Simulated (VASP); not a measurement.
# Pa (I4/mmm) in VASP: a series of runs, part 3 of 3

VASP 6.6.1. Earlier steps stand in the parts before.

### 4 Single point, PBE

Contents of INCAR:

```
SYSTEM = Pa
PREC = Accurate
ENCUT = 520
EDIFF = 1E-7
ISMEAR = -1
SIGMA = 0.05
LREAL = .False.
LASPH = .True.
NELM = 100
ALGO = Normal
ISIF = 2
LWAVE = .False.
LCHARG = .False.
GGA = PE
NBANDS = 12
```

Contents of KPOINTS:

```
Automatic mesh
0
Gamma
  13 13 13
  0 0 0
```

Contents of POSCAR:

```
Pa
1.0
   -1.9684834591      1.9684834591      1.6000076790
    1.9684834591     -1.9684834591      1.6000076790
    1.9684834591      1.9684834591     -1.6000076790
Pa
1
Direct
    0.0000000000      0.0000000000      0.0000000000
```

Potentials or basis: VASP PAW PBE potentials, release 64 (Pa).

On the command line:

```
$ cat potpaw_PBE.64/Pa/POTCAR > POTCAR
$ mpirun -np 1 vasp_std > vasp.out
```

OUTCAR:

```text
SYSTEM = Pa
   PREC = Accurate
   ENCUT = 520
   EDIFF = 1E-7
   ISMEAR = -1
   LREAL = .False.
   LASPH = .True.
   NELM = 100
   ISIF = 2
   GGA = PE

 ion  position               nearest neighbor table
   1  0.000  0.000  0.000-

  LATTYP: Found a body centered tetragonal cell.
 ALAT       =     3.9369669182
 C/A-ratio  =     0.8128123564

  Lattice vectors:

 A1 = (  -1.9684834591,   1.9684834591,   1.6000076790)
 A2 = (   1.9684834591,  -1.9684834591,   1.6000076790)
 A3 = (   1.9684834591,   1.9684834591,  -1.6000076790)

Analysis of symmetry for initial positions (statically):
=====================================================================
 Subroutine PRICEL returns:
 Original cell was already a primitive cell.

 Routine SETGRP: Setting up the symmetry group for a
 body centered tetragonal supercell.

 Subroutine GETGRP returns: Found 16 space group operations
 (whereof 16 operations were pure point group operations)
 out of a pool of 16 trial point group operations.

The static configuration has the point symmetry D_4h.

Analysis of symmetry for dynamics (positions and initial velocities):
=====================================================================
 Subroutine PRICEL returns:
 Original cell was already a primitive cell.

 Routine SETGRP: Setting up the symmetry group for a
 body centered tetragonal supercell.

 Subroutine GETGRP returns: Found 16 space group operations
 (whereof 16 operations were pure point group operations)
 out of a pool of 16 trial point group operations.

The dynamic configuration has the point symmetry D_4h.

 Subroutine INISYM returns: Found 16 space group operations
 (whereof 16 operations are pure point group operations),
 and found     1 'primitive' translations

----------------------------------------------------------------------------------------

                                     Primitive cell

  volume of cell :      24.7997

  direct lattice vectors                    reciprocal lattice vectors
    -1.968483459  1.968483459  1.600007679     0.000000000  0.254002642  0.312498500
     1.968483459 -1.968483459  1.600007679     0.254002642  0.000000000  0.312498500
     1.968483459  1.968483459 -1.600007679     0.254002642  0.254002642  0.000000000

  length of vectors
     3.210900003  3.210900003  3.210900003     0.402706661  0.402706661  0.359213982

  position of ions in fractional coordinates (direct lattice)
     0.000000000  0.000000000  0.000000000

  ion indices of the primitive-cell ions
   primitive index   ion index
                 1           1

----------------------------------------------------------------------------------------

 KPOINTS: Automatic mesh

Automatic generation of k-mesh.
 Grid dimensions read from file:
 generate k-points for:   13   13   13

 Generating k-lattice:

  Cartesian coordinates                     Fractional coordinates (reciprocal lattice)
     0.000000000  0.019538665  0.024038346     0.076923077 -0.000000000  0.000000000
     0.019538665  0.000000000  0.024038346    -0.000000000  0.076923077  0.000000000
     0.019538665  0.019538665  0.000000000     0.000000000  0.000000000  0.076923077

  Length of vectors
     0.030977435  0.030977435  0.027631845

  Shift w.r.t. Gamma in fractional coordinates (k-lattice)
     0.000000000  0.000000000  0.000000000

 Subroutine IBZKPT returns following result:
 ===========================================

 Found    196 irreducible k-points:

 Following reciprocal coordinates:
            Coordinates               Weight
  0.000000  0.000000  0.000000      1.000000
  0.076923  0.000000 -0.000000      8.000000
  0.153846  0.000000 -0.000000      8.000000
  0.230769  0.000000 -0.000000      8.000000
  0.307692  0.000000 -0.000000      8.000000
  0.384615  0.000000 -0.000000      8.000000
[... 16 lines left out ...]
  0.384615  0.153846  0.000000     16.000000
  0.461538  0.153846 -0.000000     16.000000
 [... further k-points ...]
   k-points           NKPTS =    196   k-points in BZ     NKDIM =    196   number of bands    NBANDS=     12
   number of dos      NEDOS =    301   number of ions     NIONS =      1
   total plane-waves  NPLWV =  13824
   dimension x,y,z NGX =    24 NGY =   24 NGZ =   24
   dimension x,y,z NGXF=    48 NGYF=   48 NGZF=   48
   ions per type =               1
   NGX,Y,Z   is equivalent  to a cutoff of  12.43, 12.43, 12.43 a.u.
   NGXF,Y,Z  is equivalent  to a cutoff of  24.85, 24.85, 24.85 a.u.
 SYSTEM =  Pa
   PREC   = accura    normal or accurate (medium, high low for compatibility)
   ISTART =      0    job   : 0-new  1-cont  2-samecut
   ICHARG =      2    charge: 1-file 2-atom 10-const
   ISPIN  =      1    spin polarized calculation?
   LNONCOLLINEAR =      F non collinear calculations
   LSORBIT =      F    spin-orbit coupling
   LASPH  =      T    aspherical Exc in radial PAW
   ENCUT  =  520.0 eV  38.22 Ry    6.18 a.u.   5.97  5.97  5.97*2*pi/ulx,y,z
   NELM   =    100;   NELMIN=  2; NELMDL= -5     # of ELM steps
   EDIFF  = 0.1E-06   stopping-criterion for ELM
   LREAL  =      F    real-space projection
   EDIFFG = 0.1E-05   stopping-criterion for IOM
   NSW    =      0    number of steps for IOM
   IBRION =     -1    ionic relax: 0-MD 1-quasi-New 2-CG
   NFREE  =      0    steps in history (QN), initial steepest desc. (CG)
   ISIF   =      2    stress and relaxation
   ISYM   =      2    0-nonsym 1-usesym 2-fastsym
   POTIM  = 0.5000    time-step for ionic-motion
   TEBEG  =    0.0;   TEEND  =   0.0 temperature during run
   PSTRESS=    0.0 pullay stress
   NELECT =      13.0000    total number of electrons
   NUPDOWN=      -1.0000    fix difference up-down
   EMIN   =  10.00;   EMAX   =-10.00  energy-range for DOS
   EFERMI =   0.00;   METHOD = LEGACY
   ISMEAR =    -1;   SIGMA  =   0.05  broadening in eV -4-tet -1-fermi 0-gaus
   EFERMI_NEDOS =   21; number of points for ismear=-14 and -15
   IALGO  =     38    algorithm
   IMIX   =      4    mixing-type and parameters
     AMIX     =   0.40;   BMIX     =  1.00
     AMIX_MAG =   1.60;   BMIX_MAG =  1.00
  volume/ion in A,a.u.               =      24.80       167.36
  Fermi-wavevector in a.u.,A,eV,Ry     =   1.320000  2.494439 23.706808  1.742401
  Thomas-Fermi vector in A             =   2.449858
   LORBIT       =      0    0 simple, 1 ext, 2 COOP (PROOUT), +10 PAW based schemes
   GGA     = PE    functional components
   LHFCALC =     F    Hartree Fock is set to
   AEXX    =    0.0000 exact exchange contribution
   IVDW    =     0    specifies the selected vdW correction
   LEPSILON=     F    determine dielectric tensor
   LRPA    =     F    only Hartree local field effects (RPA)
 non-spin polarized calculation
  energy-cutoff  :      520.00
  volume of cell :       24.80
 maximum number of plane-waves:       690
   NGX = 11   NGY = 11   NGZ = 11

 number of electron      12.9999999 magnetization

 Free energy of the ion-electron system (eV)
  ---------------------------------------------------
  ext. energy  EPLUGINS =         0.00000000
  ---------------------------------------------------
  free energy    TOTEN  =        -9.40041235 eV

  energy without entropy =       -9.37906660  energy(sigma->0) =       -9.38973948

 E-fermi :  12.8625     XC(G=0): -12.1881

 val. band max:       12.8589437402   @ k =   0.2308   0.2308   0.2308
 cond. band min:      12.8732856238   @ k =  -0.3077   0.3077   0.0000
 fundamental gap:      0.0143418836
 Fermi energy:        12.8625093923

 k-point     1 :       0.0000    0.0000    0.0000
  band No.  band energies     occupation
      1     -29.1534      2.00000
      2      -3.7292      2.00000
      3      -3.7292      2.00000
      4      -3.1945      2.00000
      5       8.2373      2.00000
      6      12.5114      1.99822
      7      12.5114      1.99822
      8      12.6100      1.98727
      9      13.5402      0.00000
     10      14.7423      0.00000
     11      14.7423      0.00000
     12      15.4744      0.00000

 k-point     2 :       0.0769    0.0000   -0.0000
  band No.  band energies     occupation
      1     -29.1212      2.00000
      2      -3.8799      2.00000
      3      -3.8055      2.00000
      4      -3.4043      2.00000
      5       8.6760      2.00000
      6      12.3036      1.99997
      7      12.3837      1.99986
      8      12.8232      1.37428
      9      13.4901      0.00001
     10      14.6774      0.00000
     11      14.7616      0.00000
     12      15.0154      0.00000
[... 316 lines left out ...]
 k-point    24 :       0.4615    0.1538   -0.0000
  band No.  band energies     occupation
      1     -28.5640      2.00000
      2      -7.1461      2.00000
      3      -5.2870      2.00000
      4      -4.2930      2.00000
      5      10.0366      2.00000
      6      11.6333      2.00000
      7      13.0315      0.06588
      8      13.7577      0.00000
      9      13.8741      0.00000
     10      14.6910      0.00000
     11      14.9399      0.00000
     12      15.0707      0.00000

 [... further k-points ...]
[... 5 lines left out ...]
  --------------------------------------------------------------------------------------
  -------------------------------------------------------------------------------------
  Total        0.0419915      0.0419915      0.0472416      0.0000000     -0.0000000      0.0000000
  in kB        2.7128524      2.7128524      3.0520360      0.0000000     -0.0000000      0.0000000
  external PRESSURE =       2.8259136 kB  Pullay stress =       0.0000000 kB

 VOLUME and BASIS-vectors are now :
 -----------------------------------------------------------------------------
  energy-cutoff  :      520.00
  volume of cell :       24.80
      direct lattice vectors                 reciprocal lattice vectors
    -1.968483459  1.968483459  1.600007679     0.000000000  0.254002642  0.312498500
     1.968483459 -1.968483459  1.600007679     0.254002642  0.000000000  0.312498500
     1.968483459  1.968483459 -1.600007679     0.254002642  0.254002642  0.000000000

 POSITION                                       TOTAL-FORCE (eV/Angst)
 -----------------------------------------------------------------------------------
      0.00000      0.00000      0.00000        -0.000000      0.000000      0.000000
 -----------------------------------------------------------------------------------
    total drift:                                0.000000     -0.000000     -0.000000

  FREE ENERGIE OF THE ION-ELECTRON SYSTEM (eV)
  ---------------------------------------------------
  free  energy   TOTEN  =        -9.4004123538 eV

  energy  without entropy=       -9.3790665971  energy(sigma->0) =       -9.38973948
```

OSZICAR:

```text
N       E                     dE             d eps       ncg     rms          rms(c)
DAV:   1     0.106879068466E+03    0.10688E+03   -0.54422E+03  4720   0.113E+03
DAV:   2    -0.872987293232E+00   -0.10775E+03   -0.10373E+03  5612   0.244E+02
DAV:   3    -0.900213004819E+01   -0.81291E+01   -0.77387E+01  6124   0.807E+01
DAV:   4    -0.959908411346E+01   -0.59695E+00   -0.56992E+00  8468   0.183E+01
DAV:   5    -0.961106105621E+01   -0.11977E-01   -0.11723E-01  7168   0.241E+00    0.254E+01
DAV:   6    -0.942010086601E+01    0.19096E+00   -0.70374E-01  7600   0.690E+00    0.133E+01
DAV:   7    -0.940070349643E+01    0.19397E-01   -0.58579E-02  7932   0.154E+00    0.374E+00
DAV:   8    -0.940047848265E+01    0.22501E-03   -0.64720E-03  7756   0.683E-01    0.179E-01
DAV:   9    -0.940042239337E+01    0.56089E-04   -0.58285E-04  7616   0.233E-01    0.852E-02
DAV:  10    -0.940041890472E+01    0.34887E-05   -0.23254E-04  7208   0.141E-01    0.274E-02
DAV:  11    -0.940041251867E+01    0.63860E-05   -0.42459E-05  7252   0.647E-02    0.516E-03
DAV:  12    -0.940041229281E+01    0.22586E-06   -0.13811E-06  7244   0.112E-02    0.193E-03
DAV:  13    -0.940041235384E+01   -0.61027E-07   -0.52729E-08  4284   0.205E-03
   1 F= -.94004124E+01 E0= -.93897395E+01  d E =-.213458E-01
```

stdout:

```text
POSCAR found type information on POSCAR Pa
 POSCAR found :  1 types and       1 ions
 scaLAPACK will be used
 LDA part: xc-table for (Slater+PW92), standard interpolation
 POSCAR, INCAR and KPOINTS ok, starting setup
 FFT: planning ... GRIDC
 FFT: planning ... GRID_SOFT
 FFT: planning ... GRID
 WAVECAR not read
 entering main loop
```

Run time: 18 s. Hardware: 1 thread of Intel Xeon 6975P-C (Granite Rapids), shared host; peak memory 0.2 GiB.

Results:

```yaml
Free_energy: -9.4004 eV
Pressure: 0.3 GPa
Band_gap_on_the_k_mesh: zero (an odd number of electrons rules out a gap without spin polarisation)
```

Levels at points of the mesh, in eV from the Fermi level:
```
           k point  band 3  band 4  band 5  band 6  band 7  band 8  band 9  band 10
(0.00, 0.00, 0.00)  -16.59  -16.06   -4.63   -0.35   -0.35   -0.25    0.68     1.88
```

Caveat: spin-orbit coupling is left out, which moves the levels of the heavy elements.

### 5 The runs side by side

| task | cell | cutoff (eV) | gap on the mesh (eV) | pressure (GPa) |
| --- | --- | --- | --- | --- |
| single point | a = 3.210 Å, angles 104.4, 104.4, 120.2°, 1 atom | 520 | none | 0.3 |
| relaxation of cell and atoms | relaxed from a = 3.213 Å, angles 104.7, 104.7, 119.5°, 1 atom | 600 | none | 0.0 |
| single point | a = 3.211 Å, angles 104.4, 104.4, 120.2°, 1 atom | 520 | none | 0.3 |

Alike in all rows: level PBE; potentials or basis VASP PAW PBE potentials, release 64 (Pa); no spin polarisation; k mesh 13 × 13 × 13; smearing fermi-dirac 0.05 eV.

Caveats: spin-orbit coupling is left out, which moves the levels of the heavy elements.

Absolute energies hang on the potentials; compare differences alone.
